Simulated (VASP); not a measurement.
# TcB (P6_3/mmc) in VASP: single point with r2SCAN

Aim: the single point of TcB with r2SCAN.

Everything below comes from runs of VASP 6.6.1. Logs are shortened: lines on timing, memory, paths and dates and some standing lists are left out, and cuts for length are marked.

## (1) The cell of the first run

It takes space group P6_3/mmc (No. 194, hexagonal). The conventional cell has a = 2.875 Å, b = 2.875 Å, c = 5.946 Å, α = 90.00°, β = 90.00°, γ = 120.00°. Within 3.0 Å of Tc (site symmetry -3m) lie 6 B at 2.23 Å and 8 Tc at 2.88 to 2.97 Å. Within 2.9 Å of B (site symmetry -6m2) lie 6 Tc at 2.23 Å and 6 B at 2.88 Å.

## (2) Single point, r2SCAN

The input, POSCAR:

```
TcB
1.0
    2.8754319300      0.0000000000      0.0000000000
   -1.4377159700      2.4901971000      0.0000000000
    0.0000000000      0.0000000000      5.9458570000
Tc B
2 2
Direct
    0.0000000000      0.0000000000      0.0000000000
    0.0000000000      0.0000000000      0.5000000000
    0.6666666705      0.3333333293      0.7500000000
    0.3333333330      0.6666666707      0.2500000000
```

The input, INCAR.step1:

```
PREC = Accurate
ENCUT = 520
ISMEAR = 0
SIGMA = 0.05
LREAL = False
LASPH = True
NELM = 60
NBANDS = 24
GGA = PE
ALGO = Normal
EDIFF = 1E-4
LWAVE = True
LCHARG = False
```

The input, INCAR.step2:

```
PREC = Accurate
ENCUT = 520
EDIFF = 1E-6
ISMEAR = 0
SIGMA = 0.05
LREAL = False
LASPH = True
NELM = 60
ALGO = Normal
ISIF = 2
LWAVE = False
LCHARG = False
METAGGA = R2SCAN
LMIXTAU = True
NBANDS = 24
ISTART = 1
```

The input, KPOINTS:

```
regular mesh
0
Gamma
  19 19 8
```

Potentials or basis: VASP PAW PBE potentials, release 64 (Tc_pv, B).

Started as:

```sh
$ cat potpaw_PBE.64/Tc_pv/POTCAR potpaw_PBE.64/B/POTCAR > POTCAR
$ cp INCAR.step1 INCAR
$ mpirun -np 1 vasp_std > vasp.out
$ cp INCAR.step2 INCAR
$ mpirun -np 1 vasp_std > vasp.out
```

OUTCAR:

```text
PREC = Accurate
   ENCUT = 520
   EDIFF = 1E-6
   ISMEAR = 0
   LREAL = False
   LASPH = True
   NELM = 60
   ISIF = 2
   METAGGA = R2SCAN
   ISTART = 1

 ion  position               nearest neighbor table
   1  0.000  0.000  0.000-   3 2.23   4 2.23   4 2.23   3 2.23   3 2.23   4 2.23   2 2.97   2 2.97

   2  0.000  0.000  0.500-   3 2.23   4 2.23   4 2.23   3 2.23   3 2.23   4 2.23   1 2.97   1 2.97

   3  0.667  0.333  0.750-   1 2.23   2 2.23   1 2.23   2 2.23   1 2.23   2 2.23
   4  0.333  0.667  0.250-   1 2.23   2 2.23   1 2.23   2 2.23   1 2.23   2 2.23

  LATTYP: Found a hexagonal cell.
 ALAT       =     2.8754319300
 C/A-ratio  =     2.0678135128

  Lattice vectors:

 A1 = (   2.8754319300,   0.0000000000,   0.0000000000)
 A2 = (  -1.4377159700,   2.4901971000,   0.0000000000)
 A3 = (   0.0000000000,   0.0000000000,   5.9458570000)

Analysis of symmetry for initial positions (statically):
=====================================================================
 Subroutine PRICEL returns:
 Original cell was already a primitive cell.

 Routine SETGRP: Setting up the symmetry group for a
 hexagonal supercell.

 Subroutine GETGRP returns: Found 24 space group operations
 (whereof 12 operations were pure point group operations)
 out of a pool of 24 trial point group operations.

The static configuration has the point symmetry D_3d.
 The point group associated with its full space group is D_6h.

Analysis of symmetry for dynamics (positions and initial velocities):
=====================================================================
 Subroutine PRICEL returns:
 Original cell was already a primitive cell.

 Routine SETGRP: Setting up the symmetry group for a
 hexagonal supercell.

 Subroutine GETGRP returns: Found 24 space group operations
 (whereof 12 operations were pure point group operations)
 out of a pool of 24 trial point group operations.

The dynamic configuration has the point symmetry D_3d.
 The point group associated with its full space group is D_6h.

 Subroutine INISYM returns: Found 24 space group operations
 (whereof 12 operations are pure point group operations),
 and found     1 'primitive' translations

----------------------------------------------------------------------------------------

[... 88 lines left out ...]
   ISTART =      1    job   : 0-new  1-cont  2-samecut
   ICHARG =      0    charge: 1-file 2-atom 10-const
   ISPIN  =      1    spin polarized calculation?
   LNONCOLLINEAR =      F non collinear calculations
   LSORBIT =      F    spin-orbit coupling
   LASPH  =      T    aspherical Exc in radial PAW
   ENCUT  =  520.0 eV  38.22 Ry    6.18 a.u.   5.35  5.35 11.06*2*pi/ulx,y,z
   NELM   =     60;   NELMIN=  2; NELMDL=  0     # of ELM steps
   EDIFF  = 0.1E-05   stopping-criterion for ELM
   LREAL  =      F    real-space projection
   EDIFFG = 0.1E-04   stopping-criterion for IOM
   NSW    =      0    number of steps for IOM
   IBRION =     -1    ionic relax: 0-MD 1-quasi-New 2-CG
   NFREE  =      0    steps in history (QN), initial steepest desc. (CG)
   ISIF   =      2    stress and relaxation
   ISYM   =      2    0-nonsym 1-usesym 2-fastsym
   POTIM  = 0.5000    time-step for ionic-motion
   TEBEG  =    0.0;   TEEND  =   0.0 temperature during run
   PSTRESS=    0.0 pullay stress
   NELECT =      32.0000    total number of electrons
   NUPDOWN=      -1.0000    fix difference up-down
   EMIN   =  10.00;   EMAX   =-10.00  energy-range for DOS
   EFERMI =   0.00;   METHOD = LEGACY
   ISMEAR =     0;   SIGMA  =   0.05  broadening in eV -4-tet -1-fermi 0-gaus
   EFERMI_NEDOS =   21; number of points for ismear=-14 and -15
   IALGO  =     38    algorithm
   IMIX   =      4    mixing-type and parameters
     AMIX     =   0.40;   BMIX     =  1.00
     AMIX_MAG =   1.60;   BMIX_MAG =  1.00
  volume/ion in A,a.u.               =      10.64        71.83
  Fermi-wavevector in a.u.,A,eV,Ry     =   1.488473  2.812807 30.144428  2.215553
  Thomas-Fermi vector in A             =   2.601504
   LORBIT       =      0    0 simple, 1 ext, 2 COOP (PROOUT), +10 PAW based schemes
   METAGGA = R2SCAN    functional components
   LHFCALC =     F    Hartree Fock is set to
   AEXX    =    0.0000 exact exchange contribution
   IVDW    =     0    specifies the selected vdW correction
   LEPSILON=     F    determine dielectric tensor
   LRPA    =     F    only Hartree local field effects (RPA)
 non-spin polarized calculation
 Gauss-broadening in eV      SIGMA  =   0.05
  energy-cutoff  :      520.00
  volume of cell :       42.57
 maximum number of plane-waves:      1174
 NGX is ok and might be reduce to    24
   NGX = 11   NGY = 11   NGZ = 23

 number of electron      32.0000000 magnetization

 Free energy of the ion-electron system (eV)
  ---------------------------------------------------
  ext. energy  EPLUGINS =         0.00000000
  ---------------------------------------------------
  free energy    TOTEN  =       -67.57578362 eV

  energy without entropy =      -67.57346758  energy(sigma->0) =      -67.57462560

 E-fermi :  10.3391     XC(G=0): -14.3793

 val. band max:       10.3366619506   @ k =   0.3684   0.2105   0.0000
 cond. band min:      10.3431879777   @ k =   0.2105   0.1579   0.1250
 fundamental gap:      0.0065260271
 Fermi energy:        10.3391107829

 k-point     1 :       0.0000    0.0000    0.0000
  band No.  band energies     occupation
      1     -29.8608      2.00000
      2     -29.4797      2.00000
      3     -29.4037      2.00000
      4     -29.4037      2.00000
      5     -29.3722      2.00000
      6     -29.3722      2.00000
[... 637 lines left out ...]
     23      19.0749      0.00000
     24      19.9126      0.00000

 [... further k-points ...]
[... 5 lines left out ...]
  --------------------------------------------------------------------------------------
  -------------------------------------------------------------------------------------
  Total       -1.0071212     -1.0071212     -1.4336543      0.0000000      0.0000000      0.0000000
  in kB      -37.9001604    -37.9001604    -53.9515269      0.0000001      0.0000000      0.0000000
  external PRESSURE =     -43.2506159 kB  Pullay stress =       0.0000000 kB

 VOLUME and BASIS-vectors are now :
 -----------------------------------------------------------------------------
  energy-cutoff  :      520.00
  volume of cell :       42.57
      direct lattice vectors                 reciprocal lattice vectors
     2.875431930  0.000000000  0.000000000     0.347773839  0.200787320  0.000000000
    -1.437715970  2.490197100  0.000000000     0.000000000  0.401574638  0.000000000
     0.000000000  0.000000000  5.945857000     0.000000000  0.000000000  0.168184334

 POSITION                                       TOTAL-FORCE (eV/Angst)
 -----------------------------------------------------------------------------------
      0.00000      0.00000      0.00000         0.000000      0.000000      0.000000
      0.00000      0.00000      2.97293         0.000000      0.000000      0.000000
      1.43772      0.83007      4.45939        -0.000000      0.000000     -0.000000
     -0.00000      1.66013      1.48646         0.000000     -0.000000      0.000000
 -----------------------------------------------------------------------------------
    total drift:                               -0.000000     -0.000000      0.000000

  FREE ENERGIE OF THE ION-ELECTRON SYSTEM (eV)
  ---------------------------------------------------
  free  energy   TOTEN  =       -67.5757836211 eV

  energy  without entropy=      -67.5734675826  energy(sigma->0) =      -67.57462560
```

OUTCAR.step1:

```text
PREC = Accurate
   ENCUT = 520
   ISMEAR = 0
   LREAL = False
   LASPH = True
[... 881 lines left out ...]
      0.00000      0.00000      0.00000        -0.000000      0.000000      0.000000
      0.00000      0.00000      2.97293        -0.000000      0.000000      0.000000
      1.43772      0.83007      4.45939        -0.000000      0.000000      0.000000
     -0.00000      1.66013      1.48646         0.000000     -0.000000     -0.000000
 -----------------------------------------------------------------------------------
    total drift:                               -0.000000     -0.000000      0.000000

  FREE ENERGIE OF THE ION-ELECTRON SYSTEM (eV)
  ---------------------------------------------------
  free  energy   TOTEN  =       -35.0120460275 eV

  energy  without entropy=      -35.0093568180  energy(sigma->0) =      -35.01070142
```

It took 7.8 min on 1 thread of AMD EPYC 9R45 (Zen 5), shared host; peak memory 0.28 GiB.

What came out:

```yaml
Free_energy: -67.5758 eV
Pressure: -4.3 GPa
Band_gap_on_the_k_mesh: zero (bands 16 and 17 overlap by 1.18 eV)
```

Stress tensor (GPa, compression positive):
```
-3.79  0.00  0.00
 0.00 -3.79  0.00
 0.00  0.00 -5.40
```

Levels at points of the mesh, in eV from the Fermi level:
```tsv
k point	band 14	band 15	band 16	band 17	band 18	band 19
(0.00, 0.00, 0.00)	-1.37	-0.49	-0.49	1.29	1.29	1.84
(0.00, 0.00, 0.50)	-2.14	0.19	0.19	0.19	0.19	1.62
```

Caveat: the cell stands under tension; the PAW data sets were made with another functional, which shifts forces and pressure a little.
